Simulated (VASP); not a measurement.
# KNaCl2 (R-3m) in VASP: notebook, part 2 of 2

VASP 6.6.1.

## 4. Single point, PBEsol (strain -0.030 along x and y, +0.000 along z)

The input, INCAR:

```
SYSTEM = KNaCl2
PREC = Accurate
ENCUT = 520
EDIFF = 1E-7
ISMEAR = 0
SIGMA = 0.05
LREAL = .False.
LASPH = .True.
NELM = 60
ALGO = Normal
ISIF = 2
LWAVE = .False.
LCHARG = .False.
GGA = PS
NBANDS = 23
```

The input, KPOINTS:

```
regular mesh
0
Gamma
  6 6 6
  0 0 0
```

The input, POSCAR:

```
KNaCl2
1.0
    2.0237308354      1.1684015426      6.9494889109
   -2.0237308354      1.1684015426      6.9494889109
    0.0000000000     -2.3368030852      6.9494889109
K Na Cl
1 1 2
Direct
    0.5000000000      0.5000000000      0.5000000000
    0.0000000000      0.0000000000      0.0000000000
    0.7404658000      0.7404658000      0.7404658000
    0.2595342000      0.2595342000      0.2595342000
```

On the command line:

```console
$ cat potpaw_PBE.64/K_sv/POTCAR potpaw_PBE.64/Na_pv/POTCAR potpaw_PBE.64/Cl/POTCAR > POTCAR
$ mpirun -np 1 vasp_std > vasp.out
```

Wall time 1.8 min (1 thread of Intel Xeon 6975P-C (Granite Rapids), shared host); peak memory 0.42 GiB.

It converged, with:

* Free energy: -13.9291 eV
* Pressure: 1.3 GPa
* Largest force: 0.036 eV/Å
* Band gap on the k mesh: 5.12 eV

Forces on the atoms (eV/Å):
```
K    0.000  0.000  0.000
Na   0.000  0.000  0.000
Cl   0.000  0.000  0.036
Cl   0.000  0.000 -0.036
```

Stress tensor (GPa, compression positive):
```
1.49 0.00 0.00
0.00 1.49 0.00
0.00 0.00 0.82
```

Levels at points of the mesh, in eV from the valence-band top:
| k point | band 11 | band 12 | band 13 | band 14 | band 15 | band 16 | band 17 | band 18 | band 19 | band 20 |
| --- | --- | --- | --- | --- | --- | --- | --- | --- | --- | --- |
| (0.00, 0.00, 0.00) | -0.32 | -0.32 | -0.08 | 0.00 | 0.00 | 5.12 | 7.37 | 7.86 | 8.99 | 8.99 |
| (0.50, 0.00, 0.00) | -1.44 | -0.83 | -0.58 | -0.43 | -0.24 | 6.91 | 8.12 | 8.43 | 9.33 | 9.72 |
| (0.50, 0.50, 0.00) | -1.33 | -0.50 | -0.49 | -0.48 | -0.36 | 6.54 | 7.43 | 8.04 | 10.00 | 10.81 |
| (0.50, 0.50, 0.50) | -0.77 | -0.18 | -0.18 | -0.15 | -0.15 | 6.47 | 6.58 | 7.38 | 9.22 | 9.22 |

Caveat: the cell differs from its parent crystal (strain -0.030 along x and y, +0.000 along z); the PAW data sets were made with another functional, which shifts forces and pressure a little.

## 5. Single point, PBEsol (strain -0.015 along x and y, -0.030 along z)

The input, INCAR:

```
SYSTEM = KNaCl2
PREC = Accurate ; ENCUT = 520
EDIFF = 1E-6 ; ISMEAR = 0
SIGMA = 0.05 ; LREAL = .False.
LASPH = .True. ; NELM = 80
ALGO = Normal ; ISIF = 2
LWAVE = .False. ; LCHARG = .False.
GGA = PS ; NBANDS = 23
```

The input, KPOINTS:

```
Automatic mesh
0
Gamma
  6 6 6
  0 0 0
```

The input, POSCAR:

```
KNaCl2
1.0
    2.0550256422      1.1864696077      6.7410042436
   -2.0550256422      1.1864696077      6.7410042436
    0.0000000000     -2.3729392154      6.7410042436
K Na Cl
1 1 2
Direct
    0.5000000000      0.5000000000      0.5000000000
    0.0000000000      0.0000000000      0.0000000000
    0.7404658000      0.7404658000      0.7404658000
    0.2595342000      0.2595342000      0.2595342000
```

On the command line:

```console
$ cat potpaw_PBE.64/K_sv/POTCAR potpaw_PBE.64/Na_pv/POTCAR potpaw_PBE.64/Cl/POTCAR > POTCAR
$ mpirun -np 1 vasp_std > vasp.out
```

Run time: 98 s. Hardware: 1 thread of Intel Xeon 6975P-C (Granite Rapids), shared host; peak memory 0.41 GiB.

Results (log left out):

| Item | Value |
| --- | --- |
| Free energy | -13.9334 eV |
| Pressure | 1.3 GPa |
| Largest force | 0.019 eV/Å |
| Band gap on the k mesh | 5.13 eV |

Forces on the atoms (eV/Å):
```
K    0.000  0.000  0.000
Na   0.000  0.000  0.000
Cl   0.000  0.000  0.019
Cl   0.000  0.000 -0.019
```

Stress tensor (GPa, compression positive):
```
1.26 0.00 0.00
0.00 1.26 0.00
0.00 0.00 1.46
```

Levels at points of the mesh, in eV from the valence-band top:
| k point | band 12 | band 13 | band 14 | band 15 | band 16 | band 17 | band 18 | band 19 |
| --- | --- | --- | --- | --- | --- | --- | --- | --- |
| (0.00, 0.00, 0.00) | -0.43 | -0.05 | -0.05 | 0.00 | 5.13 | 7.30 | 8.10 | 8.91 |
| (0.50, 0.00, 0.00) | -0.80 | -0.66 | -0.40 | -0.27 | 6.98 | 8.07 | 8.52 | 9.47 |
| (0.50, 0.50, 0.00) | -0.55 | -0.44 | -0.41 | -0.39 | 6.57 | 7.44 | 8.05 | 9.89 |
| (0.50, 0.50, 0.50) | -0.26 | -0.26 | -0.23 | -0.23 | 6.53 | 6.58 | 7.50 | 9.15 |

Caveat: the cell differs from its parent crystal (strain -0.015 along x and y, -0.030 along z); the PAW data sets were made with another functional, which shifts forces and pressure a little. A k mesh can miss the band edges.

## 6. Single point, PBEsol (strain -0.030 along x and y, +0.015 along z)

The input, INCAR:

```
ALGO = Normal
EDIFF = 1E-6
ENCUT = 520
GGA = PS
ISIF = 2
ISMEAR = 0
LASPH = True
LCHARG = False
LREAL = False
LWAVE = False
NBANDS = 23
NELM = 80
PREC = Accurate
SIGMA = 0.05
```

The input, KPOINTS:

```
k-points
0
Gamma
  6 6 6
```

The input, POSCAR:

```
KNaCl2
1.0
    2.0237308354      1.1684015426      7.0537312446
   -2.0237308354      1.1684015426      7.0537312446
    0.0000000000     -2.3368030852      7.0537312446
K Na Cl
1 1 2
Direct
    0.5000000000      0.5000000000      0.5000000000
    0.0000000000      0.0000000000      0.0000000000
    0.7404658000      0.7404658000      0.7404658000
    0.2595342000      0.2595342000      0.2595342000
```

Potentials or basis: VASP PAW PBE potentials, release 64 (K_sv, Na_pv, Cl).

On the command line:

```console
$ cat potpaw_PBE.64/K_sv/POTCAR potpaw_PBE.64/Na_pv/POTCAR potpaw_PBE.64/Cl/POTCAR > POTCAR
$ mpirun -np 1 vasp_std > vasp.out
```

Wall time 1.7 min (1 thread of Intel Xeon 6975P-C (Granite Rapids), shared host); peak memory 0.45 GiB.

Results (log left out):

* Free energy: -13.9339 eV
* Pressure: 0.8 GPa
* Largest force: 0.049 eV/Å
* Band gap on the k mesh: 5.04 eV

Forces in eV/Å, atoms in the order of the input:
```
K    0.000  0.000  0.000
Na   0.000  0.000  0.000
Cl   0.000  0.000  0.049
Cl   0.000  0.000 -0.049
```

Stress tensor (GPa, compression positive):
```
1.18 0.00 0.00
0.00 1.18 0.00
0.00 0.00 0.14
```

Levels at points of the mesh, in eV from the valence-band top:
```csv
k point,band 12,band 13,band 14,band 15,band 16,band 17,band 18,band 19
"(0.00, 0.00, 0.00)",-0.30,-0.12,0.00,0.00,5.04,7.34,7.76,8.99
"(0.50, 0.00, 0.00)",-0.84,-0.56,-0.45,-0.24,6.88,8.08,8.32,9.21
"(0.50, 0.50, 0.00)",-0.53,-0.51,-0.46,-0.35,6.52,7.38,7.97,9.94
"(0.50, 0.50, 0.50)",-0.17,-0.17,-0.14,-0.14,6.36,6.50,7.33,9.20
```

Caveat: the cell differs from its parent crystal (strain -0.030 along x and y, +0.015 along z); the PAW data sets were made with another functional, which shifts forces and pressure a little.

## 7. Summary

| cell | gap on the mesh (eV) | pressure (GPa) | largest force (eV/Å) |
| --- | --- | --- | --- |
| a = 7.135 Å, angles 33.0°, 4 atoms | 5.27 | 2.2 | 0.01 |
| a = 7.233 Å, angles 32.5°, 4 atoms | 5.20 | 1.7 | 0.02 |
| a = 7.332 Å, angles 32.0°, 4 atoms | 5.12 | 1.3 | 0.04 |
| a = 7.146 Å, angles 33.4°, 4 atoms | 5.13 | 1.3 | 0.02 |
| a = 7.431 Å, angles 31.6°, 4 atoms | 5.04 | 0.8 | 0.05 |

Alike in all rows: task single point; level PBEsol; potentials or basis VASP PAW PBE potentials, release 64 (K_sv, Na_pv, Cl); no spin polarisation; k mesh 6 × 6 × 6; cutoff (eV) 520; smearing gaussian 0.05 eV.

Caveats: the PAW data sets were made with another functional, which shifts forces and pressure a little.

Total energies depend on the potentials used, so only differences within one code and one set of settings carry meaning.
